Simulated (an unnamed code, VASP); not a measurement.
# Cross-check of SnSO4 (Pnma (measured, COD) SnSO4, displaced supercell) between VASP and the unnamed code, part 2 of 2

Wanted: the spread between two codes on one cell, functional and k mesh. Of the first pair: The structure shown is the start of the unnamed-code relaxation below; VASP solves that cell, so the two are compared at the walk's first step.

VASP 6.6.1 and the unnamed code.

So far. Step 3 (VASP: single point, PBEsol, start cell, pair 1): The run ends at a pressure of -4.89 GPa, with forces up to 5.1 eV/Å.

**4. Side by side**

Known differences besides the potentials themselves: the cutoff is 420 eV in the unnamed code and 520 eV in VASP (PREC = Accurate, projectors in real space); the unnamed code makes its cores anew for this functional, VASP keeps those of its PBE data sets. Total energies have different zeros and are not compared.

Forces on 8 of the 96 atoms, those with the largest forces and the largest differences (eV/Å; atoms numbered as in POSCAR):

```
atom         unnamed x, y, z            VASP x, y, z
 S20    -2.021, 2.443, 2.661    -1.921, 2.332, 2.541
 S22    1.332, 2.901, -2.376    1.298, 2.747, -2.309
 S23  -1.770, -3.615, -0.095  -1.666, -3.492, -0.086
 S24    -2.999, 0.400, 2.627    -2.888, 0.385, 2.518
 S26    4.048, -2.911, 1.915    3.830, -2.800, 1.815
 O46   0.103, -1.615, -0.639   0.077, -1.449, -0.518
 O52   2.390, -0.072, -1.788   2.342, -0.069, -1.755
 O70   -2.317, 0.077, -2.109   -2.105, 0.089, -1.925
```

The forces differ by 53 meV/Å r.m.s., which is 5.7 % of the r.m.s. force of 0.945 eV/Å (both taken over all components).

**5. The unnamed code: relaxation, PBEsol**

This run makes the geometry at which the two programs are then compared. The cell compared in this pair holds 1344.04 Å³, against 1331.98 Å³ for the pair before.

The structure compared here is the end of the unnamed-code relaxation.

This is the run of step 2 again, met here at its other cell.

**6. VASP: single point, PBEsol, relaxed cell, pair 2**

The same cell, functional, mesh and smearing now go to VASP, with its own data sets.

INCAR reads:

```
SYSTEM = SnSO4
PREC = Accurate
ENCUT = 600
EDIFF = 1E-06
NELM = 120
ISMEAR = -1
SIGMA = 0.05
LREAL = Auto
ALGO = Normal
GGA = PS
NBANDS = 424
LORBIT = 11
LWAVE = .FALSE.
LCHARG = .FALSE.
ISIF = 2
LASPH = .TRUE.
GGA_COMPAT = .FALSE.
EFERMI = MIDGAP
NCORE = 2
```

POSCAR reads:

```
SnSO4
1.0
    8.7246500000     -0.0004380000     -0.0001390000
   -0.0005290000     10.8642430000      0.0010560000
   -0.0002240000      0.0014130000     14.1795920000
Sn S O
16 16 64
Direct
    0.2235900000      0.1247400000      0.1006100000
    0.2771700000      0.3747000000      0.3508000000
    0.7772600000      0.3749700000      0.3996400000
    0.7235200000      0.1249900000      0.1496100000
    0.2235200000      0.1246700000      0.6006000000
    0.2771900000      0.3747000000      0.8505800000
    0.7770800000      0.3749300000      0.8995500000
    0.7235900000      0.1248500000      0.6496500000
    0.2234900000      0.6246400000      0.1006800000
    0.2770300000      0.8747100000      0.3505600000
    0.7770300000      0.8749900000      0.3996600000
    0.7234000000      0.6248700000      0.1496500000
    0.2234200000      0.6247700000      0.6007000000
    0.2770600000      0.8746700000      0.8507600000
    0.7770100000      0.8749600000      0.8996000000
    0.7235100000      0.6249800000      0.6495500000
    0.0759500000      0.1247600000      0.3343200000
    0.4248300000      0.3747600000      0.0843700000
    0.9247700000      0.3748800000      0.1658600000
    0.5759500000      0.1249300000      0.4159200000
    0.0759500000      0.1248000000      0.8343400000
    0.4245400000      0.3748000000      0.5844100000
    0.9245900000      0.3748900000      0.6658800000
    0.5759700000      0.1248200000      0.9159100000
    0.0760300000      0.6247600000      0.3343700000
    0.4245200000      0.8748100000      0.0843300000
    0.9244700000      0.8748200000      0.1659300000
    0.5759600000      0.6248200000      0.4159100000
    0.0759200000      0.6247300000      0.8344100000
    0.4247100000      0.8747800000      0.5843600000
[... 60 atom lines left out ...]
    0.9037500000      0.7627700000      0.6050200000
    0.5970300000      0.7368700000      0.8548800000
    0.9037200000      0.9868500000      0.6050200000
    0.5966500000      0.5127800000      0.8550600000
    0.0966800000      0.7368000000      0.8953200000
    0.4036300000      0.7627500000      0.6452900000
```

KPOINTS reads:

```
Automatic mesh
0
Gamma
1 1 1
0 0 0
```

The projector-augmented-wave data sets are Sn_d, S and O (PBE family, release 64).

On the command line:

```
$ mpirun -np 8 vasp_gam
```

Numbers of over 12 decimals in the logs are rounded to 6 here.

What it wrote:

```text
[banner, memory and clock lines left out]
running    8 mpi-ranks, on    1 nodes
[...]
[... a notice as in an earlier step ...]

 LDA part: xc-table for (Slater+PW92), standard interpolation
 POSCAR, INCAR and KPOINTS ok, starting setup
[...]
entering main loop
       N       E                     dE             d eps       ncg     rms          rms(c)
DAV:   1     0.185819538983E+05    0.18582E+05   -0.32820E+05   848   0.254E+03
DAV:   2     0.337781116749E+04   -0.15204E+05   -0.14617E+05  1000   0.783E+02
DAV:   3    -0.224054701214E+03   -0.36019E+04   -0.33972E+04   984   0.328E+02
DAV:   4    -0.665551446014E+03   -0.44150E+03   -0.43217E+03   992   0.117E+02
[...]
DAV:  15    -0.608679118037E+03    0.67682E-05   -0.11762E-04  1168   0.290E-02    0.443E-02
DAV:  16    -0.608679121410E+03   -0.33731E-05   -0.23088E-05   968   0.991E-03    0.350E-02
DAV:  17    -0.608679121137E+03    0.27298E-06   -0.12170E-06   560   0.352E-03
   1 F= -.60867912E+03 E0= -.60867912E+03  d E =-.901535E-16
```

Hardware: 8 MPI ranks of AMD EPYC 9R45 (Zen 5), shared host.

From OUTCAR (step 6):

```text
  FREE ENERGIE OF THE ION-ELECTRON SYSTEM (eV)
  ---------------------------------------------------
  free  energy   TOTEN  =      -608.6791211372 eV

  energy  without entropy=     -608.6791211372  energy(sigma->0) =     -608.67912114
```

The run ends at a pressure of -0.69 GPa, with forces up to 0.13 eV/Å.

**7. Comparison**

What differs besides the data sets and the points named for the pairs above, as far as they apply: the cutoff is 420 eV in the unnamed code and 600 eV in VASP (PREC = Accurate, projectors in real space). Total energies have different zeros and are not compared.

Compared:

```
              quantity  unnamed  VASP  difference
        pressure (GPa)    0.00  -0.69       +0.68
gap on the k mesh (eV)   3.917  3.900      +0.017
```

Forces on 8 of the 96 atoms, those with the largest forces and the largest differences (eV/Å; atoms numbered as in POSCAR):

```
atom         unnamed x, y, z           VASP x, y, z
 O33     0.000, 0.000, 0.004    0.119, 0.000, 0.044
 O35     0.005, 0.000, 0.000  -0.117, 0.002, -0.043
 O52  -0.003, -0.001, -0.002  0.118, -0.002, -0.044
 O65    -0.004, 0.001, 0.002    0.119, 0.000, 0.045
 O66     0.002, 0.000, 0.002   -0.119, 0.002, 0.045
 O67     0.008, 0.000, 0.002  -0.115, 0.002, -0.041
 O81  -0.005, -0.001, -0.001   0.119, -0.001, 0.042
 O83   -0.001, 0.001, -0.003  -0.121, 0.002, -0.045
```

The forces differ by 56 meV/Å r.m.s., where the r.m.s. force is 0.007 eV/Å in the unnamed code and 0.056 eV/Å in VASP: the atoms lie near their places of rest in the unnamed code, so a percentage would say little (all taken over all components). A gap on the mesh is an upper bound, since the band edges may lie between its points.

**8. What came out**

| Quantity | Value |
| --- | --- |
| r.m.s. force difference (single point, PBEsol, start cell, pair 1) | 5.7 % of the r.m.s. force |
| r.m.s. force difference (single point, PBEsol, relaxed cell, pair 2) | 56 meV/Å |
| difference in pressure (single point, PBEsol, relaxed cell, pair 2) | 0.68 GPa |

What this shows: The r.m.s. force difference is 56 meV/Å (single point, PBEsol, relaxed cell, pair 2), beyond the 12 meV/Å picked in this series as the mark of a large difference. What causes the difference of the single point, PBEsol, start cell, pair 1 pair stays open here. What causes the difference of the single point, PBEsol, relaxed cell, pair 2 pair stays open here. How closely two codes agree says nothing of how well the functional describes the real material.

[Lines on the potential files, build, host, timing and source positions are cut from VASP's logs without a mark.]

[Logs are printed without paths, hosts, clocks, repeated set-up lines and the standing remarks that a program may print on its own settings, such as how far it seeks lower states.]

[Hosts, paths, dates, database ids (printed as entryN), source tags and the programs' standing remarks are cut or masked in the printed files.]

[VASP runs that did not converge can be left out without a line of their own.]
